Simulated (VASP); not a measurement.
# LaTe (Fm-3m) in VASP: single point with PBEsol

Aim: the single point of LaTe with PBEsol.

Everything below comes from runs of VASP 6.6.1. Logs are shortened: lines on timing, memory, paths and dates and some standing lists are left out, and cuts for length are marked.

### 1 The cell of the first run

The structure is cubic, space group Fm-3m (No. 225). The conventional cell has a = 6.436 Å, b = 6.436 Å, c = 6.436 Å, α = 90.00°, β = 90.00°, γ = 90.00°. Within 4.2 Å of La (site symmetry m-3m) lie 6 Te at 3.22 Å. Te (site symmetry m-3m) has 6 La at 3.22 Å within 4.2 Å.

### 2 Single point, PBEsol

INCAR

```
PREC = Accurate
ENCUT = 500
EDIFF = 1E-6
ISMEAR = 1
SIGMA = 0.1
LREAL = F
LASPH = T
NELM = 200
ALGO = Normal
ISIF = 2
LWAVE = F
LCHARG = F
GGA = PS
NBANDS = 16
GGA_COMPAT = F
LMAXMIX = 6
```

KPOINTS

```
Automatic mesh
0
Gamma
  11 11 11
```

POSCAR

```
LaTe
1.0
    0.0000000000      3.2180000000      3.2180000000
    3.2180000000      0.0000000000      3.2180000000
    3.2180000000      3.2180000000      0.0000000000
La Te
1 1
Direct
    0.0000000000      0.0000000000      0.0000000000
    0.5000000000      0.5000000000      0.5000000000
```

Potentials or basis: VASP PAW PBE potentials, release 64 (La, Te).

Command:

```sh
$ cat potpaw_PBE.64/La/POTCAR potpaw_PBE.64/Te/POTCAR > POTCAR
$ mpirun -np 1 vasp_std > vasp.out
```

OUTCAR:

```text
PREC = Accurate
   ENCUT = 500
   EDIFF = 1E-6
   ISMEAR = 1
   LREAL = F
   LASPH = T
   NELM = 200
   ISIF = 2
   GGA = PS

 ion  position               nearest neighbor table
   1  0.000  0.000  0.000-   2 3.22   2 3.22   2 3.22   2 3.22   2 3.22   2 3.22
   2  0.500  0.500  0.500-   1 3.22   1 3.22   1 3.22   1 3.22   1 3.22   1 3.22

  LATTYP: Found a face centered cubic cell.
 ALAT       =     6.4360000000

  Lattice vectors:

 A1 = (   0.0000000000,   3.2180000000,   3.2180000000)
 A2 = (   3.2180000000,   0.0000000000,   3.2180000000)
 A3 = (   3.2180000000,   3.2180000000,   0.0000000000)

Analysis of symmetry for initial positions (statically):
=====================================================================
 Subroutine PRICEL returns:
 Original cell was already a primitive cell.

 Routine SETGRP: Setting up the symmetry group for a
 face centered cubic supercell.

 Subroutine GETGRP returns: Found 48 space group operations
 (whereof 48 operations were pure point group operations)
 out of a pool of 48 trial point group operations.

The static configuration has the point symmetry O_h .

Analysis of symmetry for dynamics (positions and initial velocities):
=====================================================================
 Subroutine PRICEL returns:
 Original cell was already a primitive cell.

 Routine SETGRP: Setting up the symmetry group for a
 face centered cubic supercell.

 Subroutine GETGRP returns: Found 48 space group operations
 (whereof 48 operations were pure point group operations)
 out of a pool of 48 trial point group operations.

The dynamic configuration has the point symmetry O_h .

 Subroutine INISYM returns: Found 48 space group operations
 (whereof 48 operations are pure point group operations),
 and found     1 'primitive' translations

----------------------------------------------------------------------------------------

                                     Primitive cell

  volume of cell :      66.6482

  direct lattice vectors                    reciprocal lattice vectors
     0.000000000  3.218000000  3.218000000    -0.155376010  0.155376010  0.155376010
     3.218000000  0.000000000  3.218000000     0.155376010 -0.155376010  0.155376010
     3.218000000  3.218000000  0.000000000     0.155376010  0.155376010 -0.155376010

  length of vectors
     4.550939244  4.550939244  4.550939244     0.269119144  0.269119144  0.269119144

  position of ions in fractional coordinates (direct lattice)
     0.000000000  0.000000000  0.000000000
     0.500000000  0.500000000  0.500000000

  ion indices of the primitive-cell ions
   primitive index   ion index
                 1           1
                 2           2

----------------------------------------------------------------------------------------

 KPOINTS: Automatic mesh

Automatic generation of k-mesh.
 Grid dimensions read from file:
 generate k-points for:   11   11   11

 Generating k-lattice:

  Cartesian coordinates                     Fractional coordinates (reciprocal lattice)
    -0.014125092  0.014125092  0.014125092     0.090909091  0.000000000  0.000000000
     0.014125092 -0.014125092  0.014125092     0.000000000  0.090909091  0.000000000
     0.014125092  0.014125092 -0.014125092     0.000000000  0.000000000  0.090909091

  Length of vectors
     0.024465377  0.024465377  0.024465377

  Shift w.r.t. Gamma in fractional coordinates (k-lattice)
     0.000000000  0.000000000  0.000000000

 Subroutine IBZKPT returns following result:
 ===========================================

 Found     56 irreducible k-points:

 Following reciprocal coordinates:
            Coordinates               Weight
  0.000000  0.000000  0.000000      1.000000
  0.090909  0.000000  0.000000      8.000000
  0.181818  0.000000  0.000000      8.000000
  0.272727  0.000000  0.000000      8.000000
  0.363636  0.000000  0.000000      8.000000
  0.454545  0.000000  0.000000      8.000000
[... 16 lines left out ...]
 -0.272727  0.181818  0.000000     24.000000
 -0.181818  0.181818  0.000000     12.000000
 [... further k-points ...]
   k-points           NKPTS =     56   k-points in BZ     NKDIM =     56   number of bands    NBANDS=     16
   number of dos      NEDOS =    301   number of ions     NIONS =      2
   total plane-waves  NPLWV =  46656
   dimension x,y,z NGX =    36 NGY =   36 NGZ =   36
   dimension x,y,z NGXF=    72 NGYF=   72 NGZF=   72
   ions per type =               1   1
   NGX,Y,Z   is equivalent  to a cutoff of  13.15, 13.15, 13.15 a.u.
   NGXF,Y,Z  is equivalent  to a cutoff of  26.30, 26.30, 26.30 a.u.
 SYSTEM =  unknown system
   PREC   = accura    normal or accurate (medium, high low for compatibility)
   ISTART =      0    job   : 0-new  1-cont  2-samecut
   ICHARG =      2    charge: 1-file 2-atom 10-const
   ISPIN  =      1    spin polarized calculation?
   LNONCOLLINEAR =      F non collinear calculations
   LSORBIT =      F    spin-orbit coupling
   LASPH  =      T    aspherical Exc in radial PAW
   ENCUT  =  500.0 eV  36.75 Ry    6.06 a.u.   8.30  8.30  8.30*2*pi/ulx,y,z
   NELM   =    200;   NELMIN=  2; NELMDL= -5     # of ELM steps
   EDIFF  = 0.1E-05   stopping-criterion for ELM
   LREAL  =      F    real-space projection
   EDIFFG = 0.1E-04   stopping-criterion for IOM
   NSW    =      0    number of steps for IOM
   IBRION =     -1    ionic relax: 0-MD 1-quasi-New 2-CG
   NFREE  =      0    steps in history (QN), initial steepest desc. (CG)
   ISIF   =      2    stress and relaxation
   ISYM   =      2    0-nonsym 1-usesym 2-fastsym
   POTIM  = 0.5000    time-step for ionic-motion
   TEBEG  =    0.0;   TEEND  =   0.0 temperature during run
   PSTRESS=    0.0 pullay stress
   NELECT =      17.0000    total number of electrons
   NUPDOWN=      -1.0000    fix difference up-down
   EMIN   =  10.00;   EMAX   =-10.00  energy-range for DOS
   EFERMI =   0.00;   METHOD = LEGACY
   ISMEAR =     1;   SIGMA  =   0.10  broadening in eV -4-tet -1-fermi 0-gaus
   EFERMI_NEDOS =   21; number of points for ismear=-14 and -15
   IALGO  =     38    algorithm
   IMIX   =      4    mixing-type and parameters
     AMIX     =   0.40;   BMIX     =  1.00
     AMIX_MAG =   1.60;   BMIX_MAG =  1.00
  volume/ion in A,a.u.               =      33.32       224.88
  Fermi-wavevector in a.u.,A,eV,Ry     =   1.038234  1.961977 14.666116  1.077929
  Thomas-Fermi vector in A             =   2.172708
   LORBIT       =      0    0 simple, 1 ext, 2 COOP (PROOUT), +10 PAW based schemes
   GGA     = PS    functional components
   LHFCALC =     F    Hartree Fock is set to
   AEXX    =    0.0000 exact exchange contribution
   IVDW    =     0    specifies the selected vdW correction
   LEPSILON=     F    determine dielectric tensor
   LRPA    =     F    only Hartree local field effects (RPA)
 non-spin polarized calculation
 Methfessel and Paxton  Order N= 1 SIGMA  =   0.10
  energy-cutoff  :      500.00
  volume of cell :       66.65
 maximum number of plane-waves:      1715
 NGX is ok and might be reduce to    36
   NGX = 17   NGY = 17   NGZ = 17

 number of electron      16.9999999 magnetization

 Free energy of the ion-electron system (eV)
  ---------------------------------------------------
  ext. energy  EPLUGINS =         0.00000000
  ---------------------------------------------------
  free energy    TOTEN  =       -12.06516783 eV

  energy without entropy =      -12.06530964  energy(sigma->0) =      -12.06521510

 E-fermi :   8.1946     XC(G=0):  -9.6824

 val. band max:        8.1836503107   @ k =   0.0000   0.0000   0.0000
 cond. band min:       8.2078938731   @ k =  -0.0909   0.0909   0.0000
 fundamental gap:      0.0242435624
 Fermi energy:         8.1946194867

 k-point     1 :       0.0000    0.0000    0.0000
  band No.  band energies     occupation
      1     -25.2091      2.00000
      2      -8.8702      2.00000
      3      -8.8702      2.00000
      4      -8.8702      2.00000
      5      -4.0997      2.00000
      6       5.9320      2.00000
[... 8 lines left out ...]
     15       9.7964     -0.00000
     16       9.7987     -0.00000

 k-point     2 :       0.0909    0.0000    0.0000
  band No.  band energies     occupation
      1     -25.2073      2.00000
      2      -8.9139      2.00000
      3      -8.8713      2.00000
      4      -8.8713      2.00000
      5      -4.0139      2.00000
      6       5.5438      2.00000
[... 8 lines left out ...]
     15       9.7998     -0.00000
     16       9.8095     -0.00000

 k-point     3 :       0.1818    0.0000    0.0000
  band No.  band energies     occupation
      1     -25.2025      2.00000
      2      -9.0256      2.00000
      3      -8.8744      2.00000
      4      -8.8744      2.00000
      5      -3.7840      2.00000
      6       4.7563      2.00000
[... 8 lines left out ...]
     15       9.8027     -0.00000
     16       9.8465     -0.00000

 k-point     4 :       0.2727    0.0000    0.0000
  band No.  band energies     occupation
      1     -25.1961      2.00000
      2      -9.1619      2.00000
      3      -8.8784      2.00000
      4      -8.8784      2.00000
      5      -3.4796      2.00000
      6       3.9667      2.00000
[... 8 lines left out ...]
     15       9.8065     -0.00000
     16       9.9290     -0.00000
[... 324 lines left out ...]
 k-point    22 :      -0.3636    0.1818    0.0000
  band No.  band energies     occupation
      1     -25.1846      2.00000
      2      -9.2672      2.00000
      3      -8.9717      2.00000
      4      -8.8933      2.00000
      5      -3.1818      2.00000
      6       3.3534      2.00000
[... 8 lines left out ...]
     15       9.7747     -0.00000
     16      10.2874      0.00000

 k-point    23 :      -0.2727    0.1818    0.0000
  band No.  band energies     occupation
      1     -25.1886      2.00000
      2      -9.2146      2.00000
      3      -8.9684      2.00000
      4      -8.8782      2.00000
      5      -3.2858      2.00000
      6       3.5019      2.00000
[... 8 lines left out ...]
     15       9.7781     -0.00000
     16      10.0612     -0.00000

 k-point    24 :      -0.1818    0.1818    0.0000
  band No.  band energies     occupation
      1     -25.1940      2.00000
      2      -9.1440      2.00000
      3      -8.9437      2.00000
      4      -8.8684      2.00000
      5      -3.4606      2.00000
      6       3.8383      2.00000
[... 8 lines left out ...]
     15       9.7865     -0.00000
     16       9.9378     -0.00000

 [... further k-points ...]

------------------------ aborting loop because EDIFF is reached ----------------------------------------

  FORCE on cell =-STRESS in cart. coord.  units (eV):
  Direction    XX          YY          ZZ          XY          YZ          ZX
  --------------------------------------------------------------------------------------
  -------------------------------------------------------------------------------------
  Total       -0.5338731     -0.5338731     -0.5338731      0.0000000     -0.0000000      0.0000000
  in kB      -12.8339540    -12.8339540    -12.8339540      0.0000000     -0.0000000      0.0000000
  external PRESSURE =     -12.8339540 kB  Pullay stress =       0.0000000 kB

 VOLUME and BASIS-vectors are now :
 -----------------------------------------------------------------------------
  energy-cutoff  :      500.00
  volume of cell :       66.65
      direct lattice vectors                 reciprocal lattice vectors
     0.000000000  3.218000000  3.218000000    -0.155376010  0.155376010  0.155376010
     3.218000000  0.000000000  3.218000000     0.155376010 -0.155376010  0.155376010
     3.218000000  3.218000000  0.000000000     0.155376010  0.155376010 -0.155376010

 POSITION                                       TOTAL-FORCE (eV/Angst)
 -----------------------------------------------------------------------------------
      0.00000      0.00000      0.00000        -0.000000      0.000000      0.000000
      3.21800      3.21800      3.21800         0.000000     -0.000000     -0.000000
 -----------------------------------------------------------------------------------
    total drift:                                0.000000      0.000000      0.000000

  FREE ENERGIE OF THE ION-ELECTRON SYSTEM (eV)
  ---------------------------------------------------
  free  energy   TOTEN  =       -12.0651678252 eV

  energy  without entropy=      -12.0653096359  energy(sigma->0) =      -12.06521510
```

Run time: 80 s. Hardware: 1 thread of Intel Xeon (Emerald Rapids), shared host; peak memory 0.26 GiB.

What came out:

```yaml
Free_energy: -12.0652 eV
Pressure: -1.3 GPa
Band_gap_on_the_k_mesh: zero (an odd number of electrons rules out a gap without spin polarisation)
```

Levels at points of the mesh, in eV from the Fermi level:
```csv
k point,band 5,band 6,band 7,band 8,band 9,band 10,band 11,band 12,band 13,band 14
"(0.00, 0.00, 0.00)",-12.29,-2.26,-2.26,-2.26,-0.01,-0.01,-0.01,0.66,0.66,1.14
```

Caveat: the PAW data sets were made with another functional, which shifts forces and pressure a little; spin-orbit coupling is left out, which moves the levels of the heavy elements; an odd number of electrons without spin polarisation forces a metal; a magnetic or distorted state may lie lower.

The gap in the log of VASP goes by the Fermi energy; the results here count the filled bands.